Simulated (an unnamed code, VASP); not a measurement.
# SiC (Moissanite 3C) in two plane-wave programs, part 3 of 3

Aim: how closely do two programs agree when they are given the same cell, functional and k mesh? The cell is taken from a series of runs on this material, whose earlier steps may have relaxed, scaled, displaced or heated it; both programs get it as it stands.

VASP 6.6.1 and the unnamed code.

So far: Starting point; the unnamed code: zone-centre phonons, PBE, pair 1; VASP: zone-centre phonons, PBE, pair 1; Side by side.

## 5. VASP: zone-centre phonons, PBE, pair 2

Level of this step: PBE; plane waves and PAW (C, Si) (VASP).

Second derivatives magnify differences that forces hide, and they need a tight electronic threshold. The cell compared in this pair holds 21.55 Å³, against 21.28 Å³ for the pair before.

Input file INCAR:

```
SYSTEM = SiC
PREC = Accurate
ENCUT = 600
EDIFF = 1E-08
NELM = 120
ISMEAR = 0
SIGMA = 0.01
LREAL = .FALSE.
ALGO = Normal
GGA = PE
NBANDS = 10
LORBIT = 11
LWAVE = .FALSE.
LCHARG = .FALSE.
ISIF = 2
IBRION = 8
LEPSILON = .TRUE.
LASPH = .TRUE.
GGA_COMPAT = .FALSE.
EFERMI = MIDGAP
KPAR = 2
```

Input file POSCAR:

```
SiC
1.0
    0.0000000000      2.2336535032      2.1600450644
    2.2336535032      0.0000000000      2.1600450644
    2.2336535032      2.2336535032      0.0000000000
C Si
1 1
Direct
    0.7500000000      0.7500000000      0.7500000000
    0.0000000000      0.0000000000      0.0000000000
```

Input file KPOINTS:

```
Automatic mesh
0
Gamma
12 12 12
0 0 0
```

Potentials, in the order of the species: C and Si (PBE family, release 64).

On the command line:

```
$ mpirun -np 2 vasp_std
```

Numbers of over 12 decimals in the logs are rounded to 6 here.

The log of the run:

```text
[... set-up lines as in an earlier step ...]
 entering main loop
       N       E                     dE             d eps       ncg     rms          rms(c)
DAV:   1     0.586712108926E+01    0.58671E+01   -0.43182E+03  3396   0.759E+02
DAV:   2    -0.160630760606E+02   -0.21930E+02   -0.20708E+02  4282   0.117E+02
DAV:   3    -0.167802304072E+02   -0.71715E+00   -0.71586E+00  3842   0.188E+01
DAV:   4    -0.167835200356E+02   -0.32896E-02   -0.32893E-02  3710   0.157E+00
[...]
DAV:  13    -0.150407611688E+02   -0.42563E-07   -0.89001E-08  3672   0.227E-03    0.108E-03
DAV:  14    -0.150407611488E+02    0.20011E-07   -0.58933E-09  2614   0.563E-04    0.313E-04
DAV:  15    -0.150407611506E+02   -0.18058E-08   -0.74935E-10  1686   0.199E-04
   1 F= -.15040761E+02 E0= -.15040761E+02  d E =0.000000E+00
 Linear response reoptimize wavefunctions to high precision
DAV:   1    -0.150407611511E+02   -0.47839E-09   -0.49108E-11  1914   0.597E-05
DAV:   2    -0.150407611511E+02   -0.19327E-11   -0.42940E-12  1676   0.175E-05
 Linear response G [H, r] |phi>, progress :
  Direction:   1
[...]
RMM:  11    -0.139107875650E-01    0.45801E-09    0.24268E-09 12547   0.202E-06    0.244E-07
 first order change of Fermi-energy   0.11927E-04
 force on displaced ion       2 direction 1 : -17.517   0.000  -0.000
 Born effective charge ion    2 direction 1 :   2.693   0.000   0.000
 Linear response progress:
  Degree of freedom:   4/  4
       N       E                     dE             d eps       ncg     rms          rms(c)
RMM:   1    -0.154578275763E-01   -0.15458E-01   -0.51131E-03 13277   0.839E-01
RMM:   2    -0.136586331635E-01    0.17992E-02   -0.58172E-04  8588   0.187E-01    0.116E-01
RMM:   3    -0.135406380226E-01    0.11800E-03   -0.35366E-05  8765   0.445E-02    0.677E-02
RMM:   4    -0.135386178429E-01    0.20202E-05   -0.42767E-05  8735   0.513E-02    0.777E-03
[...]
RMM:   9    -0.135082816776E-01   -0.23025E-07    0.47907E-10  9497   0.305E-05    0.981E-06
RMM:  10    -0.135082541942E-01    0.27483E-07    0.39429E-09  9528   0.689E-06    0.652E-07
RMM:  11    -0.135082538745E-01    0.31969E-09   -0.36024E-10  7135   0.165E-06    0.247E-07
 first order change of Fermi-energy   0.19606E-03
 force on displaced ion       2 direction 3 :   0.000   0.000 -17.355
 Born effective charge ion    2 direction 3 :   0.000   0.000   2.618
 Born effective charges drift removed
 Linear response finished
```

OUTCAR, selected parts (step 5):

```text
  Total       -1.0946526     -1.0946526     -0.0190525      0.0000000      0.0000000      0.0000000
  in kB      -81.3696588    -81.3696588     -1.4162445      0.0000000      0.0000000      0.0000000
  external PRESSURE =     -54.7185207 kB  Pullay stress =       0.0000000 kB

 POSITION                                       TOTAL-FORCE (eV/Angst)
 -----------------------------------------------------------------------------------
      3.35048      3.35048      3.24007         0.000000      0.000000      0.000000
      0.00000      0.00000      0.00000        -0.000000      0.000000      0.000000
 -----------------------------------------------------------------------------------
    total drift:                                0.000000      0.000000      0.000000

 MACROSCOPIC STATIC DIELECTRIC TENSOR (including local field effects in DFT)
 ------------------------------------------------------
           7.153335     0.000000     0.000000
          -0.000000     7.153335    -0.000000
           0.000000    -0.000000     7.008474
 ------------------------------------------------------

 MACROSCOPIC STATIC DIELECTRIC TENSOR IONIC CONTRIBUTION
 ------------------------------------------------------
           3.477252    -0.000000     0.000000
          -0.000000     3.477252     0.000000
           0.000000     0.000000     3.318436
 ------------------------------------------------------

[... 1 part as in an earlier step ...]

[... 1 further part left out ...]
```

## 6. The unnamed code: zone-centre phonons, PBE, pair 2

The same cell, functional and mesh now go to the unnamed code, which takes its cutoff from its data sets.

The cell is taken from a series of runs on this material, whose earlier steps may have relaxed, scaled, displaced or heated it; both programs get it as it stands.

Input file input.yaml:

```yaml
crystal:
  lattice:
    - [0.0, 2.2336535032, 2.1600450644]
    - [2.2336535032, 0.0, 2.1600450644]
    - [2.2336535032, 2.2336535032, 0.0]
  atoms:
    - { symbol: C, position: [0.75, 0.75, 0.75] }
    - { symbol: Si, position: [0.0, 0.0, 0.0] }
kpoints:
  mp_grid: { grid: [12, 12, 12] }
hamiltonian:
  xc: pbe
  pseudopotentials: { kind: paw, paw: { folder: soft_1 } }
scf:
  occupations: { method: fixed }
output:
  eigenvalues: true
phonons:
  method: dfpt
  dielectric: true
  rigid_motions: translations
```

On the command line:

```
$ dft run input.yaml --threads 4 --pin off --max-ram 10240MiB --backend cpu --events-out ev --progress --plain --runs-dir out
```

The log of the run:

```text
[...]
Crystal: 2 atoms, lattice volume = 21.554 Å³
Basis set: ecut = 420 eV, 411 PW (Γ), exchange–correlation on 48×48×48 points (8 copies of the dense FFT grid, shifted against one another)
Bands: 8, of which v1, the nominal top of the filled ones, is band 4 counted from 1 (3 counted from 0)
Symmetry: 8 space group operations
k-points: 868 of 1728 (irreducible under 1 space group operation, time reversal used)
[...]
optical modes at Γ + LO–TO along q̂ = [1.0000, 0.0000, 0.0000]:
      ω (cm⁻¹)  modes    IR ((D/Å)²/amu)
[...]
optical modes at Γ + LO–TO along q̂ = [0.0000, 1.0000, 0.0000]:
      ω (cm⁻¹)  modes    IR ((D/Å)²/amu)
[...]
752.43      1            20.1683
        919.51      1            20.1683
  optical modes at Γ + LO–TO along q̂ = [0.0000, 0.0000, 1.0000]:
      ω (cm⁻¹)  modes    IR ((D/Å)²/amu)
        752.43      2            40.3366
        911.20      1            19.0515
[key lines of the parts left out:]
SCF converged after 8 iterations
Free energy (F): -887.141489 eV
Fermi energy:    9.121154 eV
```

Run time: 34 s. Hardware: 4 threads of Arm Neoverse V1, shared host; peak memory 0.95 GiB.

## 7. Comparison

The two programs side by side:

```
                                     quantity  unnamed  VASP  difference
                                        ε∞ xx    7.14   7.15     -0.13 %
                                        ε∞ yy    7.14   7.15     -0.13 %
                                        ε∞ zz    7.00   7.01     -0.16 %
 Born charge of C1 (mean of the diagonal) (e)   -2.69  -2.67       -0.02
Born charge of Si2 (mean of the diagonal) (e)    2.69   2.67       +0.02
                        optical mode 1 (cm⁻¹)   748.9  749.0     -0.01 %
                   optical mode 2 to 3 (cm⁻¹)   752.4  752.5     +0.00 %
```

Modes are paired by rising frequency, not by their patterns, so a pair may set unlike modes beside each other; they are those without the splitting of longitudinal modes.

## 8. Outcome

```yaml
r_m_s_difference_of_the_optical_zone_centre_modes_each_program_s_sorted_by_frequency_zone_centre_phonons_pbe_pair_1: 0.077 cm⁻¹
r_m_s_difference_of_the_optical_zone_centre_modes_each_program_s_sorted_by_frequency_zone_centre_phonons_pbe_pair_2: 0.054 cm⁻¹
```

The r.m.s. difference of the optical zone-centre modes, each program's sorted by frequency is 0.077 cm⁻¹ (zone-centre phonons, PBE, pair 1). How closely two codes agree says nothing of how well the functional describes the real material.

[Lines on the potential files, build, host, timing and source positions are cut from VASP's logs without a mark.]

[Logs are printed without paths, hosts, clocks, repeated set-up lines and the standing remarks that a program may print on its own settings, such as how far it seeks lower states.]

[Hosts, paths, dates, database ids (printed as entryN), source tags and the programs' standing remarks are cut or masked in the printed files.]

[VASP runs that did not converge can be left out without a line of their own.]
